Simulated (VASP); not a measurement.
# A vacancy on the Ga site in a supercell of Gallium, part 2 of 3

Aim: the formation energy and local structure of a vacancy on the Ga site in Gallium. The start is a cell from a database of measured crystal structures.

VASP 6.6.1; PBE; plane waves and PAW (Ga).

So far. Step 2 (The host at zero pressure): The run ended after 8 ionic steps, 0.027 eV below its first step, once forces and stress met EDIFFG = -0.02.

**3. The perfect supercell**

System of this step: Gallium. Symmetry: Cmce, No. 64, orthorhombic system. Conventional cell: a = 4.636 Å, b = 7.726 Å, c = 4.582 Å, α = 90.00°, β = 90.00°, γ = 90.00°. Ga has 5 Ga at 2.53 to 2.79 Å nearest.

The same cell, mesh and cutoff without the defect give the energy to subtract and, in a gapped host, the band edges to count from, so that most errors cancel.

INCAR reads:

```
SYSTEM = Ga
PREC = Normal
ENCUT = 300
EDIFF = 1E-05
NELM = 120
ISMEAR = 1
SIGMA = 0.2
LREAL = Auto
ALGO = Fast
GGA = PE
NBANDS = 72
LORBIT = 11
LWAVE = .FALSE.
LCHARG = .FALSE.
KPAR = 4
LASPH = .TRUE.
```

POSCAR reads:

```
Ga
1.0
    0.0000000000      7.7255186894      4.5820659589
    0.0000000000     -7.7255186894      4.5820659589
    9.2728124836      0.0000000000     -9.1641319178
Ga
32
Direct
    0.5376708293      0.3813186900      0.2500000000
    0.0376708293      0.8813186900      0.2500000000
    0.0376708293      0.3813186900      0.5000000000
    0.5376708293      0.8813186900      0.5000000000
    0.5376708293      0.3813186900      0.7500000000
    0.0376708293      0.8813186900      0.7500000000
    0.0376708293      0.3813186900      0.0000000000
    0.5376708293      0.8813186900      0.0000000000
    0.8813186901      0.5376708292      0.2500000000
    0.3813186900      0.0376708292      0.2500000000
    0.3813186900      0.5376708292      0.5000000000
    0.8813186900      0.0376708292      0.5000000000
    0.8813186901      0.5376708292      0.7500000000
    0.3813186900      0.0376708292      0.7500000000
    0.3813186900      0.5376708292      0.0000000000
    0.8813186900      0.0376708292      0.0000000000
    0.4623291708      0.6186813100      0.2500000000
    0.9623291708      0.1186813099      0.2500000000
    0.9623291708      0.6186813100      0.5000000000
    0.4623291707      0.1186813099      0.5000000000
    0.4623291708      0.6186813100      0.7500000000
    0.9623291708      0.1186813100      0.7500000000
    0.9623291708      0.6186813100      0.0000000000
    0.4623291708      0.1186813100      0.0000000000
    0.1186813100      0.4623291708      0.2500000000
    0.6186813100      0.9623291708      0.2500000000
    0.6186813100      0.4623291708      0.5000000000
    0.1186813100      0.9623291708      0.5000000000
    0.1186813100      0.4623291708      0.7500000000
    0.6186813100      0.9623291708      0.7500000000
    0.6186813100      0.4623291708      0.0000000000
    0.1186813100      0.9623291708      0.0000000000
```

KPOINTS reads:

```
Automatic mesh
0
Gamma
6 6 6
0 0 0
```

Potentials, in the order of the species: Ga (PBE family, release 64).

Started as:

```console
> mpirun -np 4 vasp_std
```

The program printed:

```text
[banner, memory and clock lines left out]
running    4 mpi-ranks, on    1 nodes
 distrk:  each k-point on    1 cores,    4 groups
 distr:  one band on    1 cores,    1 groups

 POSCAR found type information on POSCAR Ga
 POSCAR found :  1 types and      32 ions
 LDA part: xc-table for (Slater+PW92), standard interpolation
 POSCAR, INCAR and KPOINTS ok, starting setup
 FFT: planning ... GRIDC
 FFT: planning ... GRID_SOFT
 FFT: planning ... GRID
 WAVECAR not read
 entering main loop
       N       E                     dE             d eps       ncg     rms          rms(c)
DAV:   1     0.203256915336E+03    0.20326E+03   -0.23525E+04  7488   0.685E+02
DAV:   2    -0.729531378146E+02   -0.27621E+03   -0.25932E+03  8744   0.123E+02
DAV:   3    -0.935561372282E+02   -0.20603E+02   -0.19803E+02  9536   0.323E+01
DAV:   4    -0.939525833955E+02   -0.39645E+00   -0.39215E+00  9072   0.448E+00
DAV:   5    -0.939585059536E+02   -0.59226E-02   -0.59093E-02  9120   0.465E-01    0.127E+01
RMM:   6    -0.934824993839E+02    0.47601E+00   -0.77322E-02  7592   0.125E+00    0.747E+00
RMM:   7    -0.931799924090E+02    0.30251E+00   -0.19511E-01  8010   0.189E+00    0.573E-01
RMM:   8    -0.931821984994E+02   -0.22061E-02   -0.12297E-02  8572   0.386E-01    0.744E-02
RMM:   9    -0.931824999740E+02   -0.30147E-03   -0.13245E-03  9152   0.884E-02    0.241E-02
RMM:  10    -0.931825382259E+02   -0.38252E-04   -0.19136E-04  9151   0.379E-02    0.115E-02
RMM:  11    -0.931825485119E+02   -0.10286E-04   -0.46313E-05  7370   0.155E-02    0.202E-03
RMM:  12    -0.931825499151E+02   -0.14033E-05   -0.70561E-06  5758   0.528E-03
   1 F= -.93182550E+02 E0= -.93185547E+02  d E =0.899226E-02
```

The job ended after 1.8 min (4 MPI ranks of Intel Xeon 6975P-C (Granite Rapids), shared host; peak memory 2.9 GiB; 7.2 min of CPU time).

OUTCAR, selected parts (step 3):

```text
  LATTYP: Found a base centered orthorhombic cell.
 ALAT       =     9.1641319178
 B/A-ratio  =     1.6860339329
 C/A-ratio  =     1.0118593410

 Found     52 irreducible k-points:

   k-points           NKPTS =     52   k-points in BZ     NKDIM =     52   number of bands    NBANDS=     72

   dimension x,y,z NGX =    40 NGY =   40 NGZ =   56
   dimension x,y,z NGXF=    80 NGYF=   80 NGZF=  112

   ENCUT  =  300.0 eV  22.05 Ry    4.70 a.u.  12.69 12.69 18.41*2*pi/ulx,y,z

   NELECT =      96.0000    total number of electrons

 E-fermi :   1.9824

 k-point     1 :       0.0000    0.0000    0.0000
  band No.  band energies     occupation
    ...
     48       1.6652      2.04744
     49       1.6652      2.04744
     50       1.6652      2.04744
     51       1.9435      1.32230
     52       1.9435      1.32230
     53       2.1919     -0.05879
     54       2.1919     -0.05879
     55       2.5972     -0.00012
     56       2.5972     -0.00012
     57       2.5972     -0.00012
    ...

 k-point     2 :       0.1667    0.0000   -0.0000
  band No.  band energies     occupation
    ...
     45       1.4412      2.00088
     46       1.5215      2.00530
     47       1.6830      2.05559
     48       1.7894      2.04216
     49       2.0311      0.60096
     50       2.1991     -0.06353
     51       2.4277     -0.00719
     52       2.4368     -0.00603
     53       2.4580     -0.00393
     54       2.4881     -0.00204
    ...

  Total       -3.5846861      2.1115480     -0.1859590      0.0000000      0.0000000      0.0000000
  in kB       -8.7484529      5.1532485     -0.4538343      0.0000000      0.0000000      0.0000000
  external PRESSURE =      -1.3496796 kB  Pullay stress =       0.0000000 kB

  energy-cutoff  :      300.00
  volume of cell :      656.49
      direct lattice vectors                 reciprocal lattice vectors
     0.000000000  7.725518689  4.582065959     0.107842146  0.064720573  0.109121083
     0.000000000 -7.725518689  4.582065959     0.107842146 -0.064720573  0.109121083
     9.272812484  0.000000000 -9.164131918     0.107842146  0.000000000  0.000000000

 POSITION                                       TOTAL-FORCE (eV/Angst)
 -----------------------------------------------------------------------------------
      2.31820      1.20790      1.91984         0.000000      0.025910     -0.022792
      2.31820     -6.51762      1.91984        -0.000000      0.025910     -0.022792
      4.63641     -2.65486     -2.66223         0.000000      0.025910     -0.022792
      4.63641     -2.65486      1.91984        -0.000000      0.025910     -0.022792
      6.95461      1.20790     -2.66223        -0.000000      0.025910     -0.022792
      6.95461     -6.51762     -2.66223        -0.000000      0.025910     -0.022792
      0.00000     -2.65486      1.91984        -0.000000      0.025910     -0.022792
      0.00000     -2.65486      6.50190         0.000000      0.025910     -0.022792
      2.31820      2.65486      4.21087         0.000000     -0.025910     -0.022792
      2.31820      2.65486     -0.37120        -0.000000     -0.025910     -0.022792
      4.63641     -1.20790     -0.37120         0.000000     -0.025910     -0.022792
      4.63641      6.51762     -0.37120         0.000000     -0.025910     -0.022792
      6.95461      2.65486     -0.37120         0.000000     -0.025910     -0.022792
      6.95461      2.65486     -4.95326         0.000000     -0.025910     -0.022792
      0.00000     -1.20790      4.21087        -0.000000     -0.025910     -0.022792
      0.00000      6.51762      4.21087        -0.000000     -0.025910     -0.022792
      2.31820     -1.20790      2.66223        -0.000000     -0.025910      0.022792
      2.31820      6.51762      2.66223         0.000000     -0.025910      0.022792
      4.63641      2.65486      2.66223         0.000000     -0.025910      0.022792
      4.63641      2.65486     -1.91984         0.000000     -0.025910      0.022792
      6.95461     -1.20790     -1.91984         0.000000     -0.025910      0.022792
      6.95461      6.51762     -1.91984        -0.000000     -0.025910      0.022792
      0.00000      2.65486      7.24429        -0.000000     -0.025910      0.022792
      0.00000      2.65486      2.66223         0.000000     -0.025910      0.022792
      2.31820     -2.65486      0.37120        -0.000000      0.025910      0.022792
      2.31820     -2.65486      4.95326        -0.000000      0.025910      0.022792
      4.63641      1.20790      0.37120         0.000000      0.025910      0.022792
      4.63641     -6.51762      0.37120        -0.000000      0.025910      0.022792
      6.95461     -2.65486     -4.21087        -0.000000      0.025910      0.022792
      6.95461     -2.65486      0.37120        -0.000000      0.025910      0.022792
      0.00000      1.20790      4.95326        -0.000000      0.025910      0.022792
      0.00000     -6.51762      4.95326         0.000000      0.025910      0.022792
 -----------------------------------------------------------------------------------
    total drift:                               -0.000000     -0.000000     -0.000000

  FREE ENERGIE OF THE ION-ELECTRON SYSTEM (eV)
  ---------------------------------------------------
  free  energy   TOTEN  =       -93.1825499151 eV

  energy  without entropy=      -93.1915421728  energy(sigma->0) =      -93.18554733

 total charge
# of ion       s       p       d       tot
------------------------------------------
    1        1.167   0.999   0.074   2.241
    2        1.167   0.999   0.074   2.241
    3        1.167   0.999   0.074   2.241
    4        1.167   0.999   0.074   2.241
    5        1.167   0.999   0.074   2.241
    6        1.167   0.999   0.074   2.241
    7        1.167   0.999   0.074   2.241
    8        1.167   0.999   0.074   2.241
    9        1.167   0.999   0.074   2.241
   10        1.167   0.999   0.074   2.241
   11        1.167   0.999   0.074   2.241
   12        1.167   0.999   0.074   2.241
   13        1.167   0.999   0.074   2.241
   14        1.167   0.999   0.074   2.241
   15        1.167   0.999   0.074   2.241
   16        1.167   0.999   0.074   2.241
   17        1.167   0.999   0.074   2.241
   18        1.167   0.999   0.074   2.241
   19        1.167   0.999   0.074   2.241
   20        1.167   0.999   0.074   2.241
   21        1.167   0.999   0.074   2.241
   22        1.167   0.999   0.074   2.241
   23        1.167   0.999   0.074   2.241
   24        1.167   0.999   0.074   2.241
   25        1.167   0.999   0.074   2.241
   26        1.167   0.999   0.074   2.241
   27        1.167   0.999   0.074   2.241
   28        1.167   0.999   0.074   2.241
   29        1.167   0.999   0.074   2.241
   30        1.167   0.999   0.074   2.241
   31        1.167   0.999   0.074   2.241
   32        1.167   0.999   0.074   2.241
--------------------------------------------------
tot         37.360  31.973   2.372  71.705

[... 2 parts as in an earlier step ...]

[... 7 further parts left out ...]
```

Numbers from this step:

```yaml
electronic_cycles: 12
electrons: 96
free_energy_toten: -93.1825 eV
energy_at_zero_smearing: -93.1855 eV
fermi_energy: 1.982 eV
```

The host is treated as a metal, as its relaxation found a gap under 0.3 eV or none, and only the neutral defect is run.

(Part 2 of 3 ends here.)

[Lines on the potential files, build, host, timing and source positions are cut from VASP's logs without a mark.]

[Logs are printed without paths, hosts, clocks, repeated set-up lines and the standing remarks that a program may print on its own settings, such as how far it seeks lower states.]

[Hosts, paths, dates, database ids (printed as entryN), source tags and the programs' standing remarks are cut or masked in the printed files.]

[In band tables of VASP the shares of atoms and orbitals are scaled to a sum of 1 inside the atoms' spheres.]

[Runs that stopped without an error message from VASP are left out.]
